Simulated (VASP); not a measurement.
A run of VASP 6.6.1:

The input INCAR:

```
SYSTEM = LaTe
PREC = Accurate
ENCUT = 520
EDIFF = 1E-7
ISMEAR = -1
SIGMA = 0.05
LREAL = .False.
LASPH = .True.
NELM = 80
ALGO = Normal
ISIF = 2
LWAVE = .False.
LCHARG = .False.
LMAXMIX = 6
METAGGA = LAK
LMIXTAU = .True.
NBANDS = 16
```

The input KPOINTS:

```
regular mesh
0
Gamma
  7 7 7
  0 0 0
```

POSCAR

```
LaTe
1.0
    0.0000000000      3.2180000000      3.2180000000
    3.2180000000      0.0000000000      3.2180000000
    3.2180000000      3.2180000000      0.0000000000
La Te
1 1
Direct
    0.0000000000      0.0000000000      0.0000000000
    0.5000000000      0.5000000000      0.5000000000
```

KPOINTS_OPT

```
path GXWKGLUWLK,UX
20
line-mode
reciprocal
 0.0000000000  0.0000000000  0.0000000000  G
 0.5000000000  0.0000000000  0.5000000000  X

 0.5000000000  0.0000000000  0.5000000000  X
 0.5000000000  0.2500000000  0.7500000000  W

 0.5000000000  0.2500000000  0.7500000000  W
 0.3750000000  0.3750000000  0.7500000000  K

 0.3750000000  0.3750000000  0.7500000000  K
 0.0000000000  0.0000000000  0.0000000000  G

 0.0000000000  0.0000000000  0.0000000000  G
 0.5000000000  0.5000000000  0.5000000000  L

 0.5000000000  0.5000000000  0.5000000000  L
 0.6250000000  0.2500000000  0.6250000000  U

 0.6250000000  0.2500000000  0.6250000000  U
 0.5000000000  0.2500000000  0.7500000000  W

 0.5000000000  0.2500000000  0.7500000000  W
 0.5000000000  0.5000000000  0.5000000000  L

 0.5000000000  0.5000000000  0.5000000000  L
 0.3750000000  0.3750000000  0.7500000000  K

 0.6250000000  0.2500000000  0.6250000000  U
 0.5000000000  0.0000000000  0.5000000000  X
```

Potentials or basis: VASP PAW PBE potentials, release 64 (La, Te).

The run is started by

```console
$ cat potpaw_PBE.64/La/POTCAR potpaw_PBE.64/Te/POTCAR > POTCAR
$ mpirun -np 1 vasp_std > vasp.out
```

Hardware: 1 thread of Intel(R) Xeon(R) Platinum 8375C CPU @ 2.90GHz (Ice Lake) (shared host).

**Question.** Estimate the wall time of this run.

**Answer.** Wall time 12 min on 1 thread of Intel(R) Xeon(R) Platinum 8375C CPU @ 2.90GHz (Ice Lake), on a shared host, peak memory 0.24 GiB. Counts: scf iterations 136, k points 20.
